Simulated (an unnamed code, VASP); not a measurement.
# Te3As2 (Kalgoorlieite): VASP beside the unnamed code, part 2 of 2

Aim: how closely do two programs agree when they are given the same cell, functional and k mesh? The cell is taken from a series of runs on this material, whose earlier steps may have relaxed, scaled, displaced or heated it; both programs get it as it stands.

VASP 6.6.1 and the unnamed code.

So far: The starting structure; the unnamed code: single point, HSE06.

## (3) VASP: single point, HSE06

Level of this step: HSE06; plane waves and PAW (Te, As) (VASP).

The same cell, functional and mesh now go to VASP, with its own data sets.

Lines of VASP's logs that name or quote its potential files are left out.

The run reads the wave functions of an earlier VASP run, which isn't shown here.

INCAR

```
SYSTEM = Te3As2
PREC = Accurate
ENCUT = 400
EDIFF = 1E-06
NELM = 100
ISMEAR = 0
SIGMA = 0.01
LREAL = .FALSE.
ALGO = Normal
LHFCALC = .TRUE.
AEXX = 0.25
GGA = PE
HFSCREEN = 0.208
LASPH = .TRUE.
NBANDS = 38
PRECFOCK = Fast
LORBIT = 11
LWAVE = .FALSE.
LCHARG = .FALSE.
KPAR = 4
NCORE = 4
ISIF = 2
```

POSCAR

```
Te3As2
1.0
    7.1786500000     -2.0099500000      0.0000000000
    7.1786500000      2.0099500000      0.0000000000
   -0.8811692412      0.0000000000      9.8597029250
Te As
6 4
Direct
    0.0289000000      0.0289000000      0.2868000000
    0.9711000000      0.9711000000      0.7132000000
    0.7777000000      0.7777000000      0.3390000000
    0.2223000000      0.2223000000      0.6610000000
    0.3744000000      0.3744000000      0.0355000000
    0.6256000000      0.6256000000      0.9645000000
    0.2026000000      0.2026000000      0.1408000000
    0.7974000000      0.7974000000      0.8592000000
    0.6133000000      0.6133000000      0.4406000000
    0.3867000000      0.3867000000      0.5594000000
```

KPOINTS

```
Automatic mesh
0
Gamma
4 4 2
0 0 0
```

PAW data sets: Te and As (PBE family, release 64).

Command:

```console
mpirun -np 16 vasp_std
```

Numbers of over 12 decimals in the logs are rounded to 6 here.

Output:

```text
[banner, memory and clock lines left out]
running   16 mpi-ranks, on    1 nodes
 distrk:  each k-point on    4 cores,    4 groups
 distr:  one band on    4 cores,    1 groups

 POSCAR found type information on POSCAR TeAs
 POSCAR found :  2 types and      10 ions
 LDA part: xc-table for (Slater+PW92), standard interpolation
 found WAVECAR, reading the header
 POSCAR, INCAR and KPOINTS ok, starting setup
 FFT: planning ... GRIDC
 FFT: planning ... GRID_SOFT
 FFT: planning ... GRID
 reading WAVECAR
 the WAVECAR file was read successfully
 initial charge from wavefunction
 entering main loop
       N       E                     dE             d eps       ncg     rms          rms(c)
DAV:   1    -0.460589365577E+02   -0.46059E+02   -0.63859E+00  1064   0.121E+01    0.260E+01
DAV:   2    -0.460768988337E+02   -0.17962E-01   -0.13555E-01  1200   0.190E+00    0.173E+01
DAV:   3    -0.460698079605E+02    0.70909E-02   -0.24191E-02  1236   0.598E-01    0.110E+01
DAV:   4    -0.460687543250E+02    0.10536E-02   -0.51697E-03  1282   0.259E-01    0.657E+00
DAV:   5    -0.460680374193E+02    0.71691E-03   -0.75802E-04  1234   0.116E-01    0.393E+00
DAV:   6    -0.460679176790E+02    0.11974E-03   -0.40674E-04  1212   0.738E-02    0.238E+00
DAV:   7    -0.460679028588E+02    0.14820E-04   -0.75776E-05  1210   0.330E-02    0.146E+00
DAV:   8    -0.460679000110E+02    0.28478E-05   -0.19750E-05  1198   0.177E-02    0.884E-01
DAV:   9    -0.460679043878E+02   -0.43767E-05   -0.76656E-06  1198   0.100E-02    0.530E-01
DAV:  10    -0.460679079985E+02   -0.36107E-05   -0.13175E-06   700   0.491E-03    0.317E-01
DAV:  11    -0.460679106640E+02   -0.26656E-05   -0.65557E-07   658   0.356E-03    0.189E-01
DAV:  12    -0.460679124177E+02   -0.17537E-05   -0.19008E-07   652   0.202E-03    0.113E-01
DAV:  13    -0.460679135140E+02   -0.10963E-05   -0.74026E-08   652   0.129E-03    0.673E-02
DAV:  14    -0.460679141823E+02   -0.66827E-06   -0.42546E-08   646   0.801E-04
   1 F= -.46067914E+02 E0= -.46067914E+02  d E =-.292384E-24
```

Hardware: 16 MPI ranks of Intel Xeon 6975P-C (Granite Rapids), shared host.

OUTCAR, selected parts (step 3):

```text
ion  position               nearest neighbor table
   1  0.029  0.029  0.287-   9 2.74   9 2.74   7 2.99
   2  0.971  0.971  0.713-  10 2.74  10 2.74   8 2.99
   3  0.778  0.778  0.339-   9 2.65   7 2.95   7 2.95  10 3.26  10 3.26
   4  0.222  0.222  0.661-  10 2.65   8 2.95   8 2.95   9 3.26   9 3.26
   5  0.374  0.374  0.035-   7 2.76   8 2.82   8 2.82
   6  0.626  0.626  0.965-   8 2.76   7 2.82   7 2.82
   7  0.203  0.203  0.141-   5 2.76   6 2.82   6 2.82   3 2.95   3 2.95   1 2.99
   8  0.797  0.797  0.859-   6 2.76   5 2.82   5 2.82   4 2.95   4 2.95   2 2.99
   9  0.613  0.613  0.441-   3 2.65   1 2.74   1 2.74   4 3.26   4 3.26
  10  0.387  0.387  0.559-   4 2.65   2 2.74   2 2.74   3 3.26   3 3.26

  LATTYP: Found a base centered monoclinic cell.
 ALAT       =    14.3573000000
 B/A-ratio  =     0.2799899703
 C/A-ratio  =     0.6894750406
 COS(beta)  =    -0.0890159856

 Subroutine GETGRP returns: Found  4 space group operations
 (whereof  4 operations were pure point group operations)

The static configuration has the point symmetry C_2h.

 Found     14 irreducible k-points:

   k-points           NKPTS =     14   k-points in BZ     NKDIM =     32   number of bands    NBANDS=     38

   dimension x,y,z NGX =    50 NGY =   50 NGZ =   70
   dimension x,y,z NGXF=   100 NGYF=  100 NGZF=  140

   ENCUT  =  400.0 eV  29.40 Ry    5.42 a.u.  12.16 12.16 16.14*2*pi/ulx,y,z

   NELECT =      56.0000    total number of electrons

 k-points in reciprocal lattice and weights: Automatic mesh
   0.00000000  0.00000000  0.00000000       0.031
   0.25000000 -0.00000000  0.00000000       0.125
   0.50000000 -0.00000000  0.00000000       0.062
   0.25000000  0.25000000  0.00000000       0.062
   0.50000000  0.25000000  0.00000000       0.125
  -0.25000000  0.25000000  0.00000000       0.062
   0.50000000  0.50000000  0.00000000       0.031
   0.00000000  0.00000000  0.50000000       0.031
   0.25000000 -0.00000000  0.50000000       0.125
[...]
-0.25000000  0.25000000  0.50000000       0.062
   0.50000000  0.50000000  0.50000000       0.031

  exchange ACFDT corr.  =         0.00000000  see jH, gK, PRB 81, 115126

 average (electrostatic) potential at core
       1 -85.1626       2 -85.1626       3 -84.9810       4 -84.9810       5 -85.0221
       6 -85.0221       7 -46.2792       8 -46.2792       9 -46.2056      10 -46.2056

 E-fermi :   5.3916

 k-point     1 :       0.0000    0.0000    0.0000
  band No.  band energies     occupation
    ...
     24       4.6009      2.00000
     25       4.6158      2.00000
     26       4.6550      2.00000
     27       4.8676      2.00000
     28       4.8934      2.00000
     29       6.8432      0.00000
     30       7.0455      0.00000
     31       7.3724      0.00000
     32       7.6142      0.00000
     33       7.6358      0.00000
    ...

 k-point     2 :       0.2500   -0.0000    0.0000
  band No.  band energies     occupation
    ...
     24       4.1560      2.00000
     25       4.4748      2.00000
     26       4.6328      2.00000
     27       4.8562      2.00000
     28       5.0853      2.00000
     29       6.8282      0.00000
     30       7.1367      0.00000
     31       7.1847      0.00000
     32       7.3553      0.00000
     33       7.9968      0.00000
    ...

 k-point     3 :       0.5000   -0.0000    0.0000
  band No.  band energies     occupation
    ...
     24       3.4051      2.00000
     25       3.9927      2.00000
     26       4.0752      2.00000
     27       4.4240      2.00000
     28       4.5034      2.00000
     29       6.7620      0.00000
     30       7.2799      0.00000
     31       7.3001      0.00000
     32       7.9123      0.00000
     33       8.3090      0.00000
    ...

  Total       -0.9574113     -0.9256458     -0.3218721      0.0000000      0.0000000     -0.6504712
  in kB       -5.3912229     -5.2123501     -1.8124749      0.0000000      0.0000000     -3.6628302
  external PRESSURE =      -4.1386826 kB  Pullay stress =       0.0000000 kB

  energy-cutoff  :      400.00
  volume of cell :      284.53
      direct lattice vectors                 reciprocal lattice vectors
     7.178650000 -2.009950000  0.000000000     0.069650979 -0.248762407  0.006224762
     7.178650000  2.009950000  0.000000000     0.069650979  0.248762407  0.006224762
    -0.881169241  0.000000000  9.859702925     0.000000000  0.000000000  0.101422934

 POSITION                                       TOTAL-FORCE (eV/Angst)
 -----------------------------------------------------------------------------------
      0.16221      0.00000      2.82776         0.267639      0.000000      0.134799
     13.31392      0.00000      7.03194        -0.267639      0.000000     -0.134799
     10.86696      0.00000      3.34244        -0.194347      0.000000     -0.037196
      2.60917      0.00000      6.51726         0.194347      0.000000      0.037196
      5.34409      0.00000      0.35002        -0.286747      0.000000     -0.120933
      8.13204      0.00000      9.50968         0.286747      0.000000      0.120933
      2.78472      0.00000      1.38825         0.073701      0.000000     -0.029030
     10.69141      0.00000      8.47146        -0.073701      0.000000      0.029030
      8.41709      0.00000      4.34419         0.071376      0.000000     -0.184518
      5.05904      0.00000      5.51552        -0.071376      0.000000      0.184518
 -----------------------------------------------------------------------------------
    total drift:                               -0.000002     -0.000000      0.000000

  FREE ENERGIE OF THE ION-ELECTRON SYSTEM (eV)
  ---------------------------------------------------
  free  energy   TOTEN  =       -46.0679141823 eV

  energy  without entropy=      -46.0679141823  energy(sigma->0) =      -46.06791418

 total charge
# of ion       s       p       d       tot
------------------------------------------
    1        1.367   2.006   0.036   3.409
    2        1.367   2.006   0.036   3.409
    3        1.367   2.017   0.040   3.425
    4        1.367   2.017   0.040   3.425
    5        1.366   2.019   0.036   3.421
    6        1.366   2.019   0.036   3.421
    7        1.402   1.158   0.068   2.628
    8        1.402   1.158   0.068   2.628
    9        1.361   1.247   0.050   2.658
   10        1.361   1.247   0.050   2.658
--------------------------------------------------
tot         13.728  16.895   0.458  31.082

[... 3 further parts left out ...]
```

The run ends at a pressure of -0.41 GPa, with forces up to 0.31 eV/Å.

## (4) Differences

Known differences besides the potentials themselves: exact exchange at q = 0 is treated differently, which shows on coarse meshes; VASP keeps PBE cores, the unnamed code makes them for the functional; fixed occupations in the unnamed code, narrow Gaussian smearing in VASP; the data sets hold 156 valence electrons in the unnamed code (on its default PAW (the set named soft_2) files) and 56 in VASP; the cutoff is 420 eV in the unnamed code and 400 eV in VASP; VASP takes a coarser grid for exact exchange (PRECFOCK = Fast). Total energies have different zeros and are not compared.

Both answers:

```tsv
quantity	unnamed code	VASP	difference
gap on the k mesh (eV)	0.803	0.767	+0.036
```

A gap on the mesh is an upper bound, since the band edges may lie between its points.

## (5) Outcome

```json
{
  "difference in gap on the k mesh (single point, HSE06)": "0.036 eV"
}
```

In words: The difference in gap on the k mesh is 0.036 eV (single point, HSE06), within the 0.08 eV picked in this series as the mark of a large difference. The data sets hold unlike numbers of valence electrons (156 in the unnamed code and 56 in VASP), so part of the differences may come from the potentials. How closely two codes agree says nothing of how well the functional describes the real material.

[Lines on the potential files, build, host, timing and source positions are cut from VASP's logs without a mark.]

[Logs are printed without paths, hosts, clocks, repeated set-up lines and the standing remarks that a program may print on its own settings, such as how far it seeks lower states.]

[Hosts, paths, dates, database ids (printed as entryN), source tags and the programs' standing remarks are cut or masked in the printed files.]

[VASP runs that did not converge can be left out without a line of their own.]
